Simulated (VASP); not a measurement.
A run of VASP 6.6.1:

The input INCAR:

```
ALGO     = Normal         # electronic algorithm
EDIFF    = 1E-7           # SCF threshold, eV
ENCUT    = 340            # plane-wave cutoff, eV
GGA      = PS             # functional
IBRION   = 0              # ionic algorithm
ISMEAR   = 0              # smearing method
ISYM     = 0            
KPAR     = 2            
LASPH    = True           # aspherical terms in the spheres
LCHARG   = False          # write CHGCAR
LREAL    = False          # projectors in reciprocal space
LWAVE    = False          # write WAVECAR
NELMIN   = 4            
NSW      = 9              # ionic steps
POTIM    = 1              # step
PREC     = Accurate       # precision mode
SIGMA    = 0.03           # smearing width, eV
SMASS    = -2
```

File KPOINTS:

```
Automatic mesh
0
Gamma
  3 3 3
  0 0 0
```

POSCAR

```
KCl
1.0
    3.8391960000      0.0000000000      0.0000000000
    0.0000000000      3.8391960000      0.0000000000
    0.0000000000      0.0000000000      3.8391960000
K Cl
1 1
Direct
   -0.0099089628      0.0000000000      0.0000000000
    0.5109287334      0.5000000000      0.5000000000

    0.0095106126   0.0000000000   0.0000000000
   -0.0104893874   0.0000000000   0.0000000000
```

Potentials or basis: VASP PAW PBE potentials, release 64 (K_sv, Cl).

Command:

```bash
$ cat potpaw_PBE.64/K_sv/POTCAR potpaw_PBE.64/Cl/POTCAR > POTCAR
$ mpirun -np 2 vasp_std > vasp.out
```

Hardware: 2 MPI ranks on AMD EPYC 7R43 64-Core Processor (Zen 3), on a shared host.

Question: How long does it take, and how much memory?

Answer: Wall time 27 s on 2 MPI ranks on AMD EPYC 7R43 64-Core Processor (Zen 3), with other jobs on the host, peak memory 0.1 GiB a rank. Counts: scf iterations 48, k points 14, ion steps 9.
